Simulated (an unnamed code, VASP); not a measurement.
## Cross-check of NiHO2 (NiHO2 monolayer) between VASP and the unnamed code

Aim: how closely do two programs agree when they are given the same cell, functional and k mesh? The cell is taken from a series of runs on this material, whose earlier steps may have relaxed, scaled, displaced or heated it; both programs get it as it stands.

Main program and level: unnamed code; plane waves, with VASP 6.6.1 beside it; PBE, DFT+U.

**1. Set-up**

The cell holds 12 atoms: 3 Ni, 6 O and 3 H. Its edges and angles: a = 5.159 Å, b = 8.936 Å, c = 17.990 Å, α = 90.0°, β = 90.0°, γ = 30.0°. It derives from NiHO2. One layer cut from the bulk crystal, unrelaxed. Vacuum lies along c.

**2. The unnamed code: single point, PBE, DFT+U, pair 1**

The unnamed code runs on its default PAW (the set named soft_2) files.

With cell and atoms fixed, the geometry can't cause a difference; cores, projectors, grids and the points listed under the comparison can.

The input, input.yaml:

```yaml
crystal:
  lattice:
    - [-5.0e-07, 5.159015761, 0.0]
    - [-4.467839457, 7.738523208, 0.0]
    - [0.0, 0.0, 17.990392]
  atoms:
    - { symbol: Ni, position: [0.666667, 0.666666333, 0.472014], spin: 2.0 }
    - { symbol: Ni, position: [0.666667, 0.999999667, 0.472014], spin: 2.0 }
    - { symbol: Ni, position: [0.666667, 0.333333, 0.472014], spin: 2.0 }
    - { symbol: O, position: [3.33e-07, 0.333333, 0.416889] }
    - { symbol: O, position: [3.33e-07, 0.666666334, 0.416889] }
    - { symbol: O, position: [3.33e-07, 0.999999667, 0.416889] }
    - { symbol: O, position: [0.333333667, 0.999999666, 0.528454] }
    - { symbol: O, position: [0.333333667, 0.333333, 0.528454] }
    - { symbol: O, position: [0.333333667, 0.666666333, 0.528454] }
    - { symbol: H, position: [0.333333667, 0.999999666, 0.583111] }
    - { symbol: H, position: [0.333333667, 0.333333, 0.583111] }
    - { symbol: H, position: [0.333333667, 0.666666333, 0.583111] }
magnetization:
  spin_polarized: true
kpoints:
  mp_grid: { grid: [14, 14, 1] }
hamiltonian:
  xc: pbe
  hubbard:
    sites:
      - { species: Ni, l: d, u_eff: 6.0 }
      - { site: 0, l: d, u_eff: 6.0, starting_ns: [{ spin: up, occupation_matrix: ni1_major }, { spin: down, occupation_matrix: ni1_minor }] }
      - { site: 1, l: d, u_eff: 6.0, starting_ns: [{ spin: up, occupation_matrix: ni1_major }, { spin: down, occupation_matrix: ni1_minor }] }
      - { site: 2, l: d, u_eff: 6.0, starting_ns: [{ spin: up, occupation_matrix: ni1_major }, { spin: down, occupation_matrix: ni1_minor }] }
    projectors: ortho-atomic
    occupation_matrices:
      ni1_major:
        matrix:
          - [0.996, 0.0, 0.0, 0.0, 0.0]
          - [0.0, 0.955, 0.0, 0.0, 0.03]
          - [0.0, 0.0, 0.955, 0.03, 0.0]
          - [0.0, 0.0, 0.03, 0.968, 0.0]
          - [0.0, 0.03, 0.0, 0.0, 0.968]
      ni1_minor:
        matrix:
          - [0.997, 0.0, 0.0, 0.0, 0.0]
          - [0.0, 0.5, 0.0, 0.0, 0.376]
          - [0.0, 0.0, 0.5, 0.376, 0.0]
          - [0.0, 0.0, 0.376, 0.713, 0.0]
          - [0.0, 0.376, 0.0, 0.0, 0.713]
scf:
  occupations: { method: fermi_dirac, width: 0.05 }
output:
  eigenvalues: true
```

On the command line:

```
dft run input.yaml --threads 4 --pin off --max-ram 8192MiB --backend cpu --events-out ev --progress --plain --runs-dir out
```

Numbers of over 12 decimals in the logs are rounded to 6 here.

Output:

```text
Engine: dft, aarch64-unknown-linux-gnu
Pseudopotentials: kind: paw
Pseudopotential: Ni, paw, valence charge 18, recommended cutoff 420 eV (normal), Ni.paw
Pseudopotential: O, paw, valence charge 6, recommended cutoff 420 eV (normal), O.paw
Pseudopotential: H, paw, valence charge 1, recommended cutoff 420 eV (normal), H.paw
Functional definition: PBE
  parameter kappa = 0.804
  parameter beta = 0.066725
  exchange = pbe_x(kappa = kappa, mu = beta*pi^2/3)
  correlation = pbe_c(beta = beta)
Crystal: 12 atoms, lattice volume = 414.672 Å³
Basis set: ecut = 420 eV, 8143 PW (Γ)
Bands: 62, of which v1, the nominal top of the filled ones, is band 47 counted from 1 (46 counted from 0)
Symmetry: 18 space group operations
Space group: P3m1 (ITA 156), of the structure as read, at distance tolerance 7.5e-5 Å
Magnetic group: BNS 156.49 (UNI 1279), of the structure as read, at distance tolerance 7.5e-5 Å
k-points: 24 of 196 (time reversal used)
Non-local potential: Ni, projectors of the file, l = 0: 3, l = 1: 2, l = 2: 3, l = 3: 1
Non-local potential: O, projectors of the file, l = 0: 2, l = 1: 2, l = 2: 1
Non-local potential: H, projectors of the file, l = 0: 2, l = 1: 1
PAW form: soft (Blöchl's): semilocal exchange-correlation on the pseudo side does not see the compensation charge
PAW one-centre angular grid: Ni, 590 points (default); XC on 64 Gauss nodes
PAW one-centre angular grid: O, 110 points (default); XC on 64 Gauss nodes
PAW one-centre angular grid: H, 110 points (default); XC on 64 Gauss nodes
Initial density: superposition of atomic densities (neutral atoms: chi_scale 0, normalization atom)
Starting moments: Σ|m| = 6 μB on 3 of 12 sites
Initial wavefunctions: pseudopotential atomic-orbital guess
Functional: x = pbe(κ = 0.804, μ = 0.219515), c = pbe(β = 0.066725)
SCF iter   1: F=—  HF=-20962.181544 eV  |F-HF|=—  |Δ(HF+E_count)|=         —  Δρ=5.35e-2 (↑3.85e-2 ↓5.35e-2)  dr2=2.51e1  dr2_m=2.22e0  M=3.000 μB ∫|m|=5.224 μB  β_m=0.30  ethr=3.10e-3  ⟨swp⟩=7.0  Hψ=12669  notcnv=0  defer=55
preconditioner: auto → none  [metal: Δε(μ)=0.008 eV  Ē_g=14.184 eV  σ=0.050 eV  W_gap=0.04  n_scr=66 (ndim 8)  ℏωp=15.1 eV  f_vac=0.697  D(μ)=4.62/eV (n_scr^D=14)  sad-step TF]
SCF iter   2: F=—  HF=-20959.312109 eV  |F-HF|=—  |Δ(HF+E_count)|=    2.87e0  Δρ=3.43e-2 (↑1.61e-2 ↓3.43e-2)  dr2=7.45e0  dr2_m=1.05e0  M=3.000 μB ∫|m|=5.308 μB  β_m=0.30  ethr=3.10e-3  ⟨swp⟩=2.9  Hψ=5668  notcnv=0  defer=384
SCF iter   3: F=—  HF=-20957.782522 eV  |F-HF|=—  |Δ(HF+E_count)|=    1.53e0  Δρ=2.03e-2 (↑1.68e-2 ↓2.03e-2)  dr2=1.83e0  dr2_m=6.12e-1  M=3.000 μB ∫|m|=5.551 μB  β_m=0.30  ethr=3.10e-3  ⟨swp⟩=3.7  Hψ=5939  notcnv=0  defer=362
SCF iter   4: F=—  HF=-20957.685281 eV  |F-HF|=—  |Δ(HF+E_count)|=   9.72e-2  Δρ=1.30e-2 (↑9.95e-3 ↓1.30e-2)  dr2=3.16e-1  dr2_m=3.10e-1  M=3.000 μB ∫|m|=5.621 μB  β_m=1.00  ethr=1.97e-3  ⟨swp⟩=3.7  Hψ=5219  notcnv=0  defer=349
SCF iter   5: F=—  HF=-20957.733516 eV  |F-HF|=—  |Δ(HF+E_count)|=   4.82e-2  Δρ=3.58e-3 (↑3.58e-3 ↓2.18e-3)  dr2=4.86e-2  dr2_m=1.68e-2  M=3.000 μB ∫|m|=5.850 μB  β_m=1.00  ethr=3.40e-4  ⟨swp⟩=3.2  Hψ=4795  notcnv=0  defer=349
SCF iter   6: F=—  HF=-20957.798728 eV  |F-HF|=—  |Δ(HF+E_count)|=   6.52e-2  Δρ=1.55e-3 (↑9.88e-4 ↓1.55e-3)  dr2=2.25e-2  dr2_m=9.03e-4  M=3.000 μB ∫|m|=5.886 μB  β_m=1.00  ethr=5.23e-5  ⟨swp⟩=2.2  Hψ=4170  notcnv=0  defer=349
SCF iter   7: F=—  HF=-20957.839932 eV  |F-HF|=—  |Δ(HF+E_count)|=   4.12e-2  Δρ=6.65e-4 (↑5.62e-4 ↓6.65e-4)  dr2=1.04e-3  dr2_m=9.95e-4  M=3.000 μB ∫|m|=5.944 μB  β_m=0.30  ethr=2.42e-5  ⟨swp⟩=2.4  Hψ=3825  notcnv=0  defer=339
Mixer restart at iter 7: flushing history
spin-set hold released at iteration 7 (site moments contracting): the magnetisation degrees of freedom join the quasi-Newton model from the next iteration; the mixer history was flushed
SCF iter   8: F=—  HF=-20957.864663 eV  |F-HF|=—  |Δ(HF+E_count)|=   2.47e-2  Δρ=6.88e-4 (↑6.88e-4 ↓5.71e-4)  dr2=5.17e-4  dr2_m=1.26e-3  M=3.000 μB ∫|m|=5.970 μB  β_m=0.65  ethr=1.12e-6  ⟨swp⟩=2.1  Hψ=4944  notcnv=0  defer=339
SCF iter   9: F=—  HF=-20957.898456 eV  |F-HF|=—  |Δ(HF+E_count)|=   3.38e-2  Δρ=1.89e-3 (↑1.11e-3 ↓1.89e-3)  dr2=3.37e-2  dr2_m=8.40e-4  M=3.000 μB ∫|m|=6.049 μB  β_m=0.47  ethr=5.56e-7  ⟨swp⟩=3.1  Hψ=6260  notcnv=0  defer=339
SCF iter  10: F=—  HF=-20957.893902 eV  |F-HF|=—  |Δ(HF+E_count)|=   4.55e-3  Δρ=8.21e-4 (↑8.21e-4 ↓3.18e-4)  dr2=2.38e-3  dr2_m=1.18e-3  M=3.000 μB ∫|m|=6.072 μB  β_m=0.58  ethr=5.56e-7  ⟨swp⟩=3.0  Hψ=6219  notcnv=0  defer=339
SCF iter  11: F=—  HF=-20957.894961 eV  |F-HF|=—  |Δ(HF+E_count)|=   1.06e-3  Δρ=4.70e-4 (↑4.70e-4 ↓4.20e-4)  dr2=4.76e-3  dr2_m=1.79e-4  M=3.000 μB ∫|m|=6.070 μB  β_m=0.47  ethr=5.56e-7  ⟨swp⟩=3.3  Hψ=6027  notcnv=0  defer=339
SCF iter  12: F=—  HF=-20957.894377 eV  |F-HF|=—  |Δ(HF+E_count)|=   5.83e-4  Δρ=1.46e-4 (↑1.16e-4 ↓1.46e-4)  dr2=1.27e-4  dr2_m=4.79e-5  M=3.000 μB ∫|m|=6.097 μB  β_m=0.45  ethr=5.56e-7  ⟨swp⟩=2.2  Hψ=5131  notcnv=0  defer=342
SCF iter  13: F=—  HF=-20957.894381 eV  |F-HF|=—  |Δ(HF+E_count)|=   3.76e-6  Δρ=4.61e-5 (↑4.61e-5 ↓3.22e-5)  dr2=5.86e-6  dr2_m=3.91e-6  M=3.000 μB ∫|m|=6.105 μB  β_m=0.49  ethr=1.37e-7  ⟨swp⟩=2.0  Hψ=4254  notcnv=0  defer=342
SCF iter  14: F=—  HF=-20957.894173 eV  |F-HF|=—  |Δ(HF+E_count)|=   2.08e-4  Δρ=2.14e-5 (↑1.71e-5 ↓2.14e-5)  dr2=6.33e-7  dr2_m=1.07e-6  M=3.000 μB ∫|m|=6.107 μB  β_m=0.75  ethr=6.30e-9  ⟨swp⟩=2.0  Hψ=4300  notcnv=0  defer=342
SCF iter  15: F=—  HF=-20957.894175 eV  |F-HF|=—  |Δ(HF+E_count)|=   1.85e-6  Δρ=1.09e-5 (↑6.61e-6 ↓1.09e-5)  dr2=2.54e-7  dr2_m=1.75e-7  M=3.000 μB ∫|m|=6.107 μB  β_m=0.87  ethr=6.81e-10  ⟨swp⟩=2.1  Hψ=4892  notcnv=0  defer=342
SCF iter  16: F=—  HF=-20957.894175 eV  |F-HF|=—  |Δ(HF+E_count)|=   5.60e-7  Δρ=7.06e-6 (↑4.42e-6 ↓7.06e-6)  dr2=2.07e-7  dr2_m=4.64e-8  M=3.000 μB ∫|m|=6.107 μB  β_m=0.87  ethr=2.73e-10  ⟨swp⟩=2.4  Hψ=5131  notcnv=0  defer=342
SCF iter  17: F=-20957.894175 eV  HF=-20957.894175 eV  |F-HF|=2.41e-8  |Δ(HF+E_count)|=   1.42e-7  Δρ=2.12e-6 (↑2.12e-6 ↓1.98e-6)  dr2=3.24e-8  dr2_m=4.59e-9  M=3.000 μB ∫|m|=6.107 μB  ethr=1.08e-10  ⟨swp⟩=16.1  Hψ=15992  notcnv=0
SCF 1 converged in 17 iterations: F = -20957.894175 eV  dr2 = 3.24e-8
  greatest PAW one-centre occupation: 1.001 electrons in one spin orbital (limit 2), on the Ni atom at site 2 (counted from 0), in its partial waves of l = 1
SCF converged after 17 iterations
Magnetization: 3.0000 μB (48.0000 up, 45.0000 down)
Absolute magnetization: 6.1013 μB (∫|ρ↑−ρ↓|, with the PAW one-centre terms)
Spin contamination: 1.3447 ħ² per cell (⟨S²⟩ above its minimum at these occupations)
Per-site moments (μB) at R_I (Å): [(1.405578, 0.818870), (1.405578, 0.818870), (1.405578, 0.818870), (-0.451519, 0.818870), (-0.451519, 0.818870), (-0.451519, 0.818870), (0.013928, 0.405612), (0.013928, 0.405612), (0.013928, 0.405612), (0.00334035, 0.405612), (0.00334035, 0.405612), (0.00334035, 0.405612)]
Free energy (F): -20957.894175 eV
Harris-Foulkes:  -20957.894175 eV  (|F-HF|=2.41e-8)
Internal energy: -20957.853818 eV  (E = F + TS)
E sigma→0 (E₀):  -20957.873997 eV
Entropy (-TS):   -0.040357 eV (-3.363 meV/atom)
Fermi energy:    -2.081150 eV
--- Per-component energies (eV) ---
  E_band       = -2423.677560
  E_kinetic    = 1907.608361
  E_local      = -86778.311355  (includes V_loc(G=0)·N_el)
  E_nonlocal   = 2204.690135
  E_hartree    = 41495.808874
  E_xc         = -713.202457
  E_vxc        = -913.083128  (∫ρ·V_xc dr)
  E_hubbard    = 4.457605  (on-site DFT+U / exact-exchange correction)
  E_vhub       = -65.479170  (the Hubbard potential's part of the band-sum identity)
  E_paw        = -5829.772775  (= ΣΔE_a)
  E_vpaw       = -1770.746611  (= ΣTr[D̂ρ^β])
  E_aug_tail   = 0.012736  (compensation charges beyond the density's cutoff)
  E_ewald      = 26750.855058
  E_smearing   = -0.040357  (= −TS)
  E_closure    = -0.000000  (closes the sum)
  Σ components = -20957.894175   (vs F -20957.894175, Δ=0.00e0)
--- Specified on-site occupations, and those of the state reported ---
  electrons in the specified blocks: 24.7950 specified, 24.7981 found
  site 1 (l=d) ↑: largest change of an orbital's occupation 0.0006; electrons 4.8420 specified, 4.8429 found; spectral distance 0.0010
  site 0 (l=d) ↑: largest change of an orbital's occupation 0.0006; electrons 4.8420 specified, 4.8429 found; spectral distance 0.0010
  site 2 (l=d) ↑: largest change of an orbital's occupation 0.0006; electrons 4.8420 specified, 4.8429 found; spectral distance 0.0010
  site 1 (l=d) ↓: largest change of an orbital's occupation 0.0005; electrons 3.4230 specified, 3.4231 found; spectral distance 0.0008
  site 2 (l=d) ↓: largest change of an orbital's occupation 0.0005; electrons 3.4230 specified, 3.4231 found; spectral distance 0.0008
  site 0 (l=d) ↓: largest change of an orbital's occupation 0.0005; electrons 3.4230 specified, 3.4231 found; spectral distance 0.0008
--- Band table (eV; the first three rows and the last of 48) ---
  k-point 0 ↑: bands = [... 43 lower, -3.8897, -3.1694, -2.5970, -2.5970, -2.0659, -2.0659, -1.3186, -1.3186, ... 11 higher]
  k-point 1 ↑: bands = [... 43 lower, -3.8939, -3.1350, -2.5744, -2.5697, -2.0670, -2.0655, -1.3808, -1.3303, ... 11 higher]
  k-point 2 ↑: bands = [... 43 lower, -3.9083, -3.0638, -2.5164, -2.4844, -2.0729, -2.0594, -1.5541, -1.3677, ... 11 higher]
  k-point 23 ↓: bands = [... 43 lower, -3.2305, -3.2305, 0.7086, 0.7086, 0.8017, 1.3378, 1.3378, 1.3509, ... 11 higher]
Occupation matrices written to <dir>
```

Elapsed: 43 s, on 4 threads of Arm Neoverse V2, shared host; peak memory 1.5 GiB.

In the SCF lines HF is the Harris–Foulkes energy and dr2 the Hartree energy of the density residual, in eV; the loop may stop once dr2 is under the threshold and the program's other checks hold. Hψ counts applications of the Hamiltonian.

[end of part 1 of 3]

[Lines on the potential files, build, host, timing and source positions are cut from VASP's logs without a mark.]

[Logs are printed without paths, hosts, clocks, repeated set-up lines and the standing remarks that a program may print on its own settings, such as how far it seeks lower states.]

[Hosts, paths, dates, database ids (printed as entryN), source tags and the programs' standing remarks are cut or masked in the printed files.]

[VASP runs that did not converge can be left out without a line of their own.]
